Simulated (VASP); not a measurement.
# Band gap of TiClO at several levels of theory, part 3 of 3

Aim: the gap of TiClO on one structure at many levels of theory. The starting structure is a measured crystal structure from the Crystallography Open Database. The atoms were first relaxed with LDA+U (Ti d 4 eV) in that cell, in a run that isn't shown, and the relaxed structure is the one below. Meshes and data sets differ where the inputs say so.

VASP 6.6.1.

Results so far: LDA no gap; PBE no gap; r2SCAN no gap; LDA+U (Ti d 4 eV) 1.764 eV; r2SCAN+U (Ti d 2 eV) 1.562 eV.

## 8. Bands with HSE06

Level of this step: HSE06, spin-polarised from an antiferromagnetic start; plane waves and PAW (Ti_sv, Cl, O) (VASP).

HSE06 mixes in a quarter of exact exchange at short range, at far higher cost; in semiconductors this cures much of the gap error, while metals seldom gain. This run uses a 4×4×2 mesh. Its starting orbitals come from a semilocal run on the same mesh, not shown.

File INCAR:

```
SYSTEM = TiClO
PREC = Accurate
ENCUT = 460
EDIFF = 1E-06
NELM = 100
ISMEAR = 0
SIGMA = 0.03
LREAL = .FALSE.
ALGO = Normal
LHFCALC = .TRUE.
AEXX = 0.25
GGA = PE
HFSCREEN = 0.2
LASPH = .TRUE.
NBANDS = 34
ISPIN = 2
MAGMOM = 1 -1 0 0 0 0
LMAXMIX = 4
PRECFOCK = Fast
LORBIT = 11
LWAVE = .FALSE.
LCHARG = .FALSE.
KPAR = 4
```

File POSCAR:

```
TiClO
1.0
    3.3610000000      0.0000000000      0.0000000000
    0.0000000000      3.7860000000      0.0000000000
    0.0000000000      0.0000000000      8.0450000000
Ti Cl O
2 2 2
Direct
    0.5000000000      0.0000000000      0.1182187641
    0.0000000000      0.5000000000      0.8817812359
    0.0000000000      0.0000000000      0.3321543223
    0.5000000000      0.5000000000      0.6678456777
    0.5000000000      0.5000000000      0.0514267885
    0.0000000000      0.0000000000      0.9485732115
```

File KPOINTS:

```
Automatic mesh
0
Gamma
4 4 2
0 0 0
```

File KPOINTS_OPT:

```
Line mode
8
Line-mode
Reciprocal
  0.00000000   0.00000000   0.00000000 GAMMA
  0.50000000   0.00000000   0.00000000 X

  0.50000000   0.00000000   0.00000000 X
  0.50000000   0.50000000   0.00000000 S

  0.50000000   0.50000000   0.00000000 S
  0.00000000   0.50000000   0.00000000 Y

  0.00000000   0.50000000   0.00000000 Y
  0.00000000   0.00000000   0.00000000 GAMMA

  0.00000000   0.00000000   0.00000000 GAMMA
  0.00000000   0.00000000   0.50000000 Z

  0.00000000   0.00000000   0.50000000 Z
  0.50000000   0.00000000   0.50000000 U

  0.50000000   0.00000000   0.50000000 U
  0.50000000   0.50000000   0.50000000 R

  0.50000000   0.50000000   0.50000000 R
  0.00000000   0.50000000   0.50000000 T

  0.00000000   0.50000000   0.50000000 T
  0.00000000   0.00000000   0.50000000 Z

  0.00000000   0.50000000   0.00000000 Y
  0.00000000   0.50000000   0.50000000 T

  0.50000000   0.00000000   0.50000000 U
  0.50000000   0.00000000   0.00000000 X

  0.50000000   0.50000000   0.00000000 S
  0.50000000   0.50000000   0.50000000 R
```

Potentials, in the order of the species: Ti_sv, Cl and O (PBE family, release 64).

On the command line:

```sh
$ mpirun -np 8 vasp_std
```

The program printed:

```text
[banner, memory and clock lines left out]
running    8 mpi-ranks, on    1 nodes
[...]
[... a notice as in an earlier step ...]

 LDA part: xc-table for (Slater+PW92), standard interpolation
 found WAVECAR, reading the header
 POSCAR, INCAR and KPOINTS ok, starting setup
[...]
reading WAVECAR
 the WAVECAR file was read successfully
 initial charge from wavefunction
 entering main loop
       N       E                     dE             d eps       ncg     rms          rms(c)
DAV:   1    -0.525926032689E+02   -0.52593E+02   -0.29928E+00  2760   0.144E+01    0.401E+00
DAV:   2    -0.526420874660E+02   -0.49484E-01   -0.93755E-01  3356   0.876E+00    0.366E+00
DAV:   3    -0.536008075934E+02   -0.95872E+00   -0.85034E-01  3256   0.500E+00    0.321E+00
DAV:   4    -0.540655968029E+02   -0.46479E+00   -0.36748E-01  2808   0.474E+00    0.186E+00
[...]
DAV:  11    -0.540506872419E+02    0.21017E-04   -0.25537E-05  3812   0.380E-02    0.507E-02
DAV:  12    -0.540506810936E+02    0.61483E-05   -0.11828E-05  3184   0.220E-02    0.298E-02
DAV:  13    -0.540506812243E+02   -0.13067E-06   -0.68679E-06  2096   0.135E-02
   1 F= -.54050681E+02 E0= -.54050681E+02  d E =-.138211E-43  mag=     0.0000
 Start KPOINTS_OPT (optional k-point list driver)
k-point batch [1-18\96]
       N       E                     dE             ncg
DAV:   1    -0.113647194861E+04   -0.24119E+05     2448
DAV:   2    -0.117793606514E+05   -0.10643E+05     2562
DAV:   3    -0.135227200371E+05   -0.17434E+04     3454
DAV:   4    -0.137366230729E+05   -0.21390E+03     3608
[...]
DAV:   8    -0.137505241658E+05   -0.31923E-03     3740
DAV:   9    -0.137505241723E+05   -0.65017E-05     2482
DAV:  10    -0.137505241726E+05   -0.30104E-06     2016
[...]
k-point batch [91-96\96]
       N       E                     dE             ncg
DAV:   1     0.176753756309E+05   -0.11519E+05      816
DAV:   2     0.141930676681E+05   -0.34823E+04      838
DAV:   3     0.136314096425E+05   -0.56166E+03     1198
DAV:   4     0.135625979969E+05   -0.68812E+02     1240
[...]
DAV:   8     0.135581677543E+05   -0.84906E-04     1232
DAV:   9     0.135581677530E+05   -0.13531E-05      768
DAV:  10     0.135581677529E+05   -0.70271E-07      672
```

Elapsed: 38 min, on 8 MPI ranks of Intel Xeon Platinum 8488C (Sapphire Rapids), shared host; peak memory 3.6 GiB; 5.1 h of CPU time.

From OUTCAR (step 8):

```text
 POSITION                                       TOTAL-FORCE (eV/Angst)
 -----------------------------------------------------------------------------------
      1.68050      0.00000      0.95107         0.000000      0.000000     -0.072855
      0.00000      1.89300      7.09393         0.000000      0.000000      0.072855
      0.00000      0.00000      2.67218         0.000000      0.000000     -0.117827
      1.68050      1.89300      5.37282         0.000000      0.000000      0.117827
      1.68050      1.89300      0.41373         0.000000      0.000000      0.143873
      0.00000      0.00000      7.63127         0.000000      0.000000     -0.143873
 -----------------------------------------------------------------------------------
    total drift:                               -0.000001      0.000001      0.000000

  FREE ENERGIE OF THE ION-ELECTRON SYSTEM (eV)
  ---------------------------------------------------
  free  energy   TOTEN  =       -54.0506812243 eV

  energy  without entropy=      -54.0506812243  energy(sigma->0) =      -54.05068122

 magnetization (x)
# of ion       s       p       d       tot
------------------------------------------
    1        0.007   0.007   0.875   0.889
    2       -0.007  -0.007  -0.875  -0.889
    3       -0.000  -0.001   0.000  -0.001
    4        0.000   0.001   0.000   0.001
    5       -0.001  -0.030   0.000  -0.031
    6        0.001   0.030   0.000   0.031
--------------------------------------------------
tot          0.000   0.000  -0.000  -0.000

[... 1 part as in an earlier step ...]

[... 2 further parts left out ...]
[key lines of the parts left out:]
E-fermi :   3.9725
```

HSE06 gives a least gap of 2.251 eV, and a least direct gap of 2.496 eV.

## 9. Comparison

```
               level          ended  gap (eV)  least direct gap (eV)   mesh  core minutes
                 LDA      converged      none                      -  6×6×4          7.33
                 PBE      converged      none                      -  6×6×4          8.13
              r2SCAN      converged      none                      -  6×6×4          26.7
              TB-mBJ  not converged         -                      -  6×6×4          49.1
   LDA+U (Ti d 4 eV)      converged     1.764                  1.937  6×6×4          8.27
r2SCAN+U (Ti d 2 eV)      converged     1.562                  1.763  6×6×4          22.1
               HSE06      converged     2.251                  2.496  4×4×2         307.0
```

Core minutes are wall time times ranks of the run shown, on a shared host.

## 10. What came out

| Property | Result |
| --- | --- |
| gap, LDA | no gap |
| gap, PBE | no gap |
| gap, r2SCAN | no gap |
| gap, LDA+U (Ti d 4 eV) | 1.764 eV |
| gap, r2SCAN+U (Ti d 2 eV) | 1.562 eV |
| gap, HSE06 | 2.251 eV |

In words: Without spin-orbit coupling the gap of TiClO runs from 1.562 eV (r2SCAN+U (Ti d 2 eV)) to 2.251 eV (HSE06), while LDA, PBE and r2SCAN give none. The magnetic order was set by hand, and the gap can differ in another. With LDA the atoms feel forces of up to 0.5 eV/Å on this structure, so their positions aren't those of that level, which can move the gap. Direct gaps are counted within one spin. These are gaps between Kohn-Sham or generalised Kohn-Sham levels of a static lattice, without excitons or temperature. No result to use came from TB-mBJ. Further runs on this material are not shown.

[Lines on the potential files, build, host, timing and source positions are cut from VASP's logs without a mark.]

[Logs are printed without paths, hosts, clocks, repeated set-up lines and the standing remarks that a program may print on its own settings, such as how far it seeks lower states.]

[Hosts, paths, dates, database ids (printed as entryN), source tags and the programs' standing remarks are cut or masked in the printed files.]
